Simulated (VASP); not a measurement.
## Lattice of CaMoO4 (powellite) across functionals and dispersion corrections

Which functional gives the lattice of CaMoO4 (powellite) as experiment finds it, and is a dearer one worth its cost? The levels: LDA, PBEsol, r2SCAN, r2SCAN + rVV10, r2SCAN + D4 and optB88-vdW. The start is a cell from a database of measured crystal structures.

Calculated with VASP 6.6.1; LDA; plane waves and PAW (Ca_sv, Mo_sv, O), in the first sound run; inputs show where later runs differ.

**What experiment says.**

For CaMoO4, tetragonal scheelite (undoped, solid-state synthesis), “Effect of Gd3+ Substitution on Thermoelectric Power Factor of Paramagnetic Co2+-Doped Calcium Molybdato-Tungstates” (2021, pmc:8269915) gives, by powder XRD: lattice constant a 5.22836 ± 0.00012 Å; lattice constant c 11.4379 ± 0.0004 Å.

## (1) Starting point

Before any relaxation, the start is as follows. Symmetry: I4_1/a, No. 88, tetragonal system. The conventional cell has a = 5.224 Å, b = 5.224 Å, c = 11.428 Å, α = 90.00°, β = 90.00°, γ = 90.00°. Nearest to Ca lie 8 O at 2.44 to 2.47 Å. Nearest to Mo lie 4 O at 1.77 Å. Nearest to O lie 1 Mo at 1.77 Å and 2 Ca at 2.44 to 2.47 Å. Farther neighbours and most contacts between anions are not listed.

## (2) Relaxation with LDA

The start need not lie at this functional's minimum. ISIF = 3 frees volume, shape and positions, and EDIFFG sets the threshold on forces and stress at which the search stops. LDA, the lowest rung, knows the local density alone.

File INCAR:

```
SYSTEM = CaMoO4
PREC = Accurate
ENCUT = 560
EDIFF = 1E-06
NELM = 100
ISMEAR = -1
SIGMA = 0.05
LREAL = .FALSE.
ALGO = Normal
GGA = CA
NBANDS = 60
LASPH = .TRUE.
LORBIT = 11
LWAVE = .FALSE.
LCHARG = .FALSE.
KPAR = 8
IBRION = 2
NSW = 60
ISIF = 3
EDIFFG = -0.01
```

File POSCAR:

```
CaMoO4
1.0
   -5.2236000000      0.0000000000      0.0000000000
    0.0000000000      5.2236000000      0.0000000000
    2.6118000000     -2.6118000000     -5.7142500000
Ca Mo O
2 2 8
Direct
    0.7500000000      0.2500000000      0.5000000000
    0.0000000000      0.0000000000      0.0000000000
    0.2500000000      0.7500000000      0.5000000000
    0.5000000000      0.5000000000      0.0000000000
    0.0175400000      0.9089600000      0.3312000000
    0.6589600000      0.5636600000      0.8312000000
    0.3136600000      0.4222400000      0.3312000000
    0.1722400000      0.2675400000      0.8312000000
    0.7324600000      0.3410400000      0.1688000000
    0.0910400000      0.6863400000      0.6688000000
    0.4363400000      0.8277600000      0.1688000000
    0.5777600000      0.9824600000      0.6688000000
```

File KPOINTS:

```
Automatic mesh
0
Gamma
4 4 4
0 0 0
```

The projector-augmented-wave data sets are Ca_sv, Mo_sv and O (PBE family, release 64).

Command:

```console
$ mpirun -np 8 vasp_std
```

What it wrote:

```text
[banner, memory and clock lines left out]
running    8 mpi-ranks, on    1 nodes
 distrk:  each k-point on    1 cores,    8 groups
 distr:  one band on    1 cores,    1 groups

 POSCAR found type information on POSCAR CaMoO
 POSCAR found :  3 types and      12 ions
|                                                                             |
|           W    W    AA    RRRRR   N    N  II  N    N   GGGG   !!!           |
|           W    W   A  A   R    R  NN   N  II  NN   N  G    G  !!!           |
|           W    W  A    A  R    R  N N  N  II  N N  N  G       !!!           |
|           W WW W  AAAAAA  RRRRR   N  N N  II  N  N N  G  GGG   !            |
|           WW  WW  A    A  R   R   N   NN  II  N   NN  G    G                |
|           W    W  A    A  R    R  N    N  II  N    N   GGGG   !!!           |
|                                                                             |
|     For optimal performance we recommend to set                             |
|       NCORE = 2 up to number-of-cores-per-socket                            |
|     NCORE specifies how many cores store one orbital (NPAR=cpu/NCORE).      |
|     This setting can greatly improve the performance of VASP for DFT.       |
|     The default, NCORE=1 might be grossly inefficient on modern             |
|     multi-core architectures or massively parallel machines. Do your        |
|     Unfortunately you need to use the default for GW and RPA                |
|     calculations (for HF NCORE is supported but not extensively tested      |
|     yet).                                                                   |
|                                                                             |

|                                                                             |
|               ----> ADVICE to this user running VASP <----                  |
|                                                                             |
|     You enforced a specific xc type in the INCAR file but a different       |
|     [... a line on the potential file left out ...]
|     I HOPE YOU KNOW WHAT YOU ARE DOING!                                     |
|                                                                             |

 LDA part: xc-table for (Slater(with rela. corr.)+CA(PZ))
 , standard interpolation
 POSCAR, INCAR and KPOINTS ok, starting setup
 FFT: planning ... GRIDC
 FFT: planning ... GRID_SOFT
 FFT: planning ... GRID
 WAVECAR not read
 entering main loop
       N       E                     dE             d eps       ncg     rms          rms(c)
DAV:   1     0.106716628420E+04    0.10672E+04   -0.56400E+04  1680   0.171E+03
DAV:   2    -0.477550153358E+02   -0.11149E+04   -0.10835E+04  2040   0.477E+02
DAV:   3    -0.125408892305E+03   -0.77654E+02   -0.77199E+02  2176   0.132E+02
DAV:   4    -0.127857871325E+03   -0.24490E+01   -0.24417E+01  2592   0.205E+01
DAV:   5    -0.127953745925E+03   -0.95875E-01   -0.95829E-01  2420   0.318E+00    0.918E+01
DAV:   6    -0.108106721062E+03    0.19847E+02   -0.14292E+02  1976   0.559E+01    0.161E+01
DAV:   7    -0.106921978974E+03    0.11847E+01   -0.40324E+01  1920   0.308E+01    0.257E+01
DAV:   8    -0.105833816506E+03    0.10882E+01   -0.32496E+00  1952   0.110E+01    0.159E+00
DAV:   9    -0.105830341091E+03    0.34754E-02   -0.25553E-01  2324   0.221E+00    0.114E+00
DAV:  10    -0.105824404914E+03    0.59362E-02   -0.35408E-02  2360   0.116E+00    0.292E-01
DAV:  11    -0.105824100320E+03    0.30459E-03   -0.67329E-03  2240   0.365E-01    0.149E-01
DAV:  12    -0.105824019547E+03    0.80773E-04   -0.69675E-04  2128   0.174E-01    0.101E-01
DAV:  13    -0.105823999749E+03    0.19798E-04   -0.12499E-04  2080   0.594E-02    0.233E-02
DAV:  14    -0.105823999264E+03    0.48461E-06   -0.12879E-05  2040   0.168E-02    0.809E-03
DAV:  15    -0.105823998246E+03    0.10181E-05   -0.28224E-06  1480   0.987E-03    0.148E-03
DAV:  16    -0.105823998289E+03   -0.42719E-07   -0.60688E-07  1032   0.382E-03
   1 F= -.10582400E+03 E0= -.10582400E+03  d E =-.105824E+03
 curvature:   0.00 expect dE= 0.000E+00 dE for cont linesearch  0.000E+00
 trial: gam= 0.00000 g(F)=  0.227E-01 g(S)=  0.176E+00 ort = 0.000E+00 (trialstep = 0.100E+01)
 search vector abs. value=  0.199E+00
 bond charge predicted
       N       E                     dE             d eps       ncg     rms          rms(c)
DAV:   1    -0.107572790285E+03   -0.17488E+01   -0.49608E+01  1704   0.423E+01    0.167E+01
DAV:   2    -0.106115080983E+03    0.14577E+01   -0.38897E+00  1716   0.114E+01    0.327E+00
DAV:   3    -0.105940498443E+03    0.17458E+00   -0.84372E-01  1984   0.391E+00    0.126E+00
DAV:   4    -0.105915295505E+03    0.25203E-01   -0.90681E-02  2088   0.208E+00    0.202E+00
DAV:   5    -0.105913998183E+03    0.12973E-02   -0.43284E-02  2752   0.977E-01    0.597E-01
DAV:   6    -0.105913177824E+03    0.82036E-03   -0.97787E-03  2032   0.419E-01    0.449E-01
DAV:   7    -0.105913545491E+03   -0.36767E-03   -0.23805E-03  2424   0.235E-01    0.480E-02
DAV:   8    -0.105913557993E+03   -0.12502E-04   -0.29185E-04  2736   0.745E-02    0.193E-02
DAV:   9    -0.105913553104E+03    0.48893E-05   -0.25773E-05  2384   0.200E-02    0.338E-03
DAV:  10    -0.105913552995E+03    0.10867E-06   -0.86289E-07  1228   0.538E-03
   2 F= -.10591355E+03 E0= -.10591355E+03  d E =-.895547E-01
[... from here on, the cycles between the ionic steps are left out ...]
   3 F= -.10591483E+03 E0= -.10591483E+03  d E =-.908340E-01
   4 F= -.10596782E+03 E0= -.10596782E+03  d E =-.529856E-01
   5 F= -.10596966E+03 E0= -.10596966E+03  d E =-.548242E-01
   6 F= -.10596966E+03 E0= -.10596966E+03  d E =-.548232E-01
   7 F= -.10597228E+03 E0= -.10597228E+03  d E =-.262096E-02
   8 F= -.10597521E+03 E0= -.10597521E+03  d E =-.555563E-02
   9 F= -.10597723E+03 E0= -.10597723E+03  d E =-.201511E-02
  10 F= -.10598098E+03 E0= -.10598098E+03  d E =-.576862E-02
  11 F= -.10597817E+03 E0= -.10597817E+03  d E =-.296293E-02
  12 F= -.10598158E+03 E0= -.10598158E+03  d E =-.636756E-02
  13 F= -.10598285E+03 E0= -.10598285E+03  d E =-.127468E-02
  14 F= -.10598611E+03 E0= -.10598611E+03  d E =-.452943E-02
  15 F= -.10598994E+03 E0= -.10598994E+03  d E =-.836019E-02
  16 F= -.10598650E+03 E0= -.10598650E+03  d E =-.491969E-02
  17 F= -.10599048E+03 E0= -.10599048E+03  d E =-.890287E-02
  18 F= -.10599235E+03 E0= -.10599235E+03  d E =-.186801E-02
  19 F= -.10599340E+03 E0= -.10599340E+03  d E =-.291415E-02
  20 F= -.10599354E+03 E0= -.10599354E+03  d E =-.306092E-02
  21 F= -.10599474E+03 E0= -.10599474E+03  d E =-.119862E-02
  22 F= -.10599515E+03 E0= -.10599515E+03  d E =-.160480E-02
  23 F= -.10599516E+03 E0= -.10599516E+03  d E =-.161853E-02
  24 F= -.10599515E+03 E0= -.10599515E+03  d E =-.161108E-02
  25 F= -.10599516E+03 E0= -.10599516E+03  d E =-.161630E-02
  26 F= -.10599519E+03 E0= -.10599519E+03  d E =-.305411E-04
  27 F= -.10599523E+03 E0= -.10599523E+03  d E =-.753966E-04
  28 F= -.10599526E+03 E0= -.10599526E+03  d E =-.304339E-04
  29 F= -.10599533E+03 E0= -.10599533E+03  d E =-.991187E-04
  30 F= -.10599537E+03 E0= -.10599537E+03  d E =-.135136E-03
  31 F= -.10599537E+03 E0= -.10599537E+03  d E =-.138915E-03
  32 F= -.10599540E+03 E0= -.10599540E+03  d E =-.256223E-04
  33 F= -.10599546E+03 E0= -.10599546E+03  d E =-.877841E-04
 curvature:  -1.45 expect dE=-0.272E-03 dE for cont linesearch -0.348E-04
 ZBRENT: increasing intervall
 opt :   0.8334  next Energy=  -105.995529 (dE=-0.156E-03)
 bond charge predicted
       N       E                     dE             d eps       ncg     rms          rms(c)
DAV:   1    -0.105995503878E+03   -0.42734E-04   -0.13254E-01  1680   0.163E+00    0.172E-01
DAV:   2    -0.105995559314E+03   -0.55436E-04   -0.25093E-03  1900   0.241E-01    0.416E-02
DAV:   3    -0.105995530924E+03    0.28390E-04   -0.12808E-04  2156   0.501E-02    0.200E-02
DAV:   4    -0.105995523765E+03    0.71587E-05   -0.26326E-05  2128   0.329E-02    0.234E-02
DAV:   5    -0.105995523031E+03    0.73380E-06   -0.44477E-06  1876   0.104E-02
  34 F= -.10599552E+03 E0= -.10599552E+03  d E =-.149881E-03
 curvature:  -2.84 expect dE=-0.257E-03 dE for cont linesearch -0.472E-05
 trial: gam=-0.03793 g(F)=  0.257E-04 g(S)=  0.648E-04 ort = 0.573E-04 (trialstep = 0.233E+00)
 search vector abs. value=  0.890E-04
 reached required accuracy - stopping structural energy minimisation
```

Wall time 6.2 min (8 MPI ranks of Intel Xeon 6975P-C (Granite Rapids), shared host); peak memory 2.8 GiB.

The logs omit lines about the potential files and the build; timing stands in the text.

OUTCAR, selected parts (step 2):

```text
ion  position               nearest neighbor table
   1  0.750  0.250  0.500-   6 2.44  11 2.44   9 2.44   8 2.44   5 2.47  12 2.47   7 2.47  10 2.47

  LATTYP: Found a body centered tetragonal cell.
 ALAT       =     5.2236000000
 C/A-ratio  =     2.1878589479

 Subroutine GETGRP returns: Found  8 space group operations
 (whereof  4 operations were pure point group operations)

The static configuration has the point symmetry S_4 .
 The point group associated with its full space group is C_4h.

 Found     14 irreducible k-points:

   k-points           NKPTS =     14   k-points in BZ     NKDIM =     14   number of bands    NBANDS=     60

   dimension x,y,z NGX =    40 NGY =   40 NGZ =   54
   dimension x,y,z NGXF=    80 NGYF=   80 NGZF=  108

   ENCUT  =  560.0 eV  41.16 Ry    6.42 a.u.  10.08 10.08 13.13*2*pi/ulx,y,z

   NELECT =      96.0000    total number of electrons

 k-points in reciprocal lattice and weights: Automatic mesh
   0.00000000  0.00000000  0.00000000       0.016
   0.25000000  0.00000000  0.00000000       0.125
   0.50000000  0.00000000  0.00000000       0.062
   0.25000000  0.25000000  0.00000000       0.125
   0.50000000  0.25000000  0.00000000       0.125
   0.25000000  0.50000000  0.25000000       0.125
  -0.25000000  0.25000000  0.00000000       0.062
   0.50000000  0.50000000  0.00000000       0.031
   0.00000000  0.00000000  0.25000000       0.031
[...]
0.50000000  0.50000000  0.25000000       0.031
   0.00000000  0.00000000  0.50000000       0.016

 average (electrostatic) potential at core
       1 -42.7681       2 -42.7681       3 -78.5386       4 -78.5386       5 -70.5859
       6 -70.5859       7 -70.5859       8 -70.5859       9 -70.5859      10 -70.5859
      11 -70.5859      12 -70.5859

 E-fermi :   3.9522

 k-point     1 :       0.0000    0.0000    0.0000
  band No.  band energies     occupation
    ...
     44       1.4740      2.00000
     45       2.0499      2.00000
     46       2.3163      2.00000
     47       2.6890      2.00000
     48       2.6890      2.00000
     49       5.9999      0.00000
     50       6.4115      0.00000
     51       6.6992      0.00000
     52       6.8268      0.00000
     53       8.2990      0.00000
    ...

 k-point     2 :       0.2500    0.0000    0.0000
  band No.  band energies     occupation
    ...
     44       1.7981      2.00000
     45       1.9447      2.00000
     46       2.3301      2.00000
     47       2.4816      2.00000
     48       2.5188      2.00000
     49       6.1568      0.00000
     50       6.4782      0.00000
     51       6.6628      0.00000
     52       6.7962      0.00000
     53       8.1518      0.00000
    ...

 k-point     3 :       0.5000    0.0000    0.0000
  band No.  band energies     occupation
    ...
     44       1.8973      2.00000
     45       2.0139      2.00000
     46       2.1031      2.00000
     47       2.3672      2.00000
     48       2.4068      2.00000
     49       6.3738      0.00000
     50       6.5166      0.00000
     51       6.5473      0.00000
     52       6.7933      0.00000
     53       8.1100      0.00000
    ...

  Total       -0.0617676     -0.0617676     -0.0921233     -0.0000000      0.0000000     -0.0000000
  in kB       -0.6757109     -0.6757109     -1.0077896     -0.0000000      0.0000000     -0.0000000
  external PRESSURE =      -0.7864038 kB  Pullay stress =       0.0000000 kB

  energy-cutoff  :      560.00
  volume of cell :      146.46
      direct lattice vectors                 reciprocal lattice vectors
    -5.144242994 -0.000000002  0.000000000    -0.194392061 -0.000000000 -0.090344666
    -0.000000002  5.144242994  0.000000000    -0.000000000  0.194392061 -0.090344666
     2.572121498 -2.572121496 -5.534361037    -0.000000000  0.000000000 -0.180689332

 POSITION                                       TOTAL-FORCE (eV/Angst)
 -----------------------------------------------------------------------------------
     -2.57212     -0.00000     -2.76718         0.000000     -0.000000      0.000000
     -0.00000      0.00000     -0.00000         0.000000     -0.000000      0.000000
     -0.00000      2.57212     -2.76718         0.000000     -0.000000      0.000000
     -2.57212      2.57212      0.00000         0.000000     -0.000000      0.000000
      0.81591      3.81676     -1.79936         0.002915      0.006106      0.004554
     -1.24464      0.81591     -4.56654        -0.006106      0.002915      0.004554
     -0.81591      1.32748     -1.79936        -0.002915     -0.006106      0.004554
      1.24464     -0.81591     -4.56654         0.006106     -0.002915      0.004554
     -3.38803      1.32748     -0.96782        -0.002915     -0.006106     -0.004554
      1.24464      1.75621     -3.73500         0.006106     -0.002915     -0.004554
     -1.75621      3.81676     -0.96782         0.002915      0.006106     -0.004554
     -1.24464      3.38803     -3.73500        -0.006106      0.002915     -0.004554
 -----------------------------------------------------------------------------------
    total drift:                               -0.000000     -0.000000      0.000000

  FREE ENERGIE OF THE ION-ELECTRON SYSTEM (eV)
  ---------------------------------------------------
  free  energy   TOTEN  =      -105.9955230313 eV

  energy  without entropy=     -105.9955230313  energy(sigma->0) =     -105.99552303

 reached required accuracy - stopping structural energy minimisation

 total charge
# of ion       s       p       d       tot
------------------------------------------
    1        2.026   5.866   0.261   8.154
    2        2.026   5.866   0.261   8.154
    3        2.465   6.363   4.044  12.871
    4        2.465   6.363   4.044  12.871
    5        1.567   3.452   0.000   5.019
    6        1.567   3.452   0.000   5.019
    7        1.567   3.452   0.000   5.019
    8        1.567   3.452   0.000   5.019
    9        1.567   3.452   0.000   5.019
   10        1.567   3.452   0.000   5.019
   11        1.567   3.452   0.000   5.019
   12        1.567   3.452   0.000   5.019
--------------------------------------------------
tot         21.516  52.071   8.611  82.198

[... 3 further parts left out ...]
```

CONTCAR:

```
CaMoO4
   1.00000000000000
    -5.1442429936359577   -0.0000000022515618    0.0000000000000000
    -0.0000000022515618    5.1442429936359577    0.0000000000000000
     2.5721214979437588   -2.5721214956921981   -5.5343610373671677
  Ca              Mo              O
     2     2     8
Direct
     0.7500000000000000    0.2500000000000000    0.5000000000000000
     0.0000000000000000    0.0000000000000000    0.0000000000000000
     0.2500000000000000    0.7500000000000000    0.5000000000000000
     0.5000000000000000    0.5000000000000000    0.0000000000000000
     0.0039568747002301    0.9045103525971649    0.3251253347357761
     0.6545103525971649    0.5711684600355392    0.8251253347357768
     0.3211684600355392    0.4206149821386112    0.3251253347357761
     0.1706149821386111    0.2539568747002300    0.8251253347357768
     0.7460431252997700    0.3454896474028349    0.1748746652642238
     0.0954896474028349    0.6788315399644608    0.6748746652642232
     0.4288315399644608    0.8293850178613889    0.1748746652642238
     0.5793850178613889    0.9960431252997700    0.6748746652642232
```

The gap is read on the k-mesh alone, so it is an upper bound where the band edges lie off the mesh. The PAW data sets were made with PBE, though LDA sets exist; this is a small mismatch. The run keeps the 8 symmetry operations of its start, so it cannot find a distortion of lower symmetry.

(Part 1 of 4 ends here.)

[Lines on the potential files, build, host, timing and source positions are cut from VASP's logs without a mark.]

[Logs are printed without paths, hosts, clocks, repeated set-up lines and the standing remarks that a program may print on its own settings, such as how far it seeks lower states.]

[Hosts, paths, dates, database ids (printed as entryN), source tags and the programs' standing remarks are cut or masked in the printed files.]

[A measured line is paired with the nearest computed mode of its activity, which favours agreement.]

[In band tables of VASP the shares of atoms and orbitals are scaled to a sum of 1 inside the atoms' spheres.]
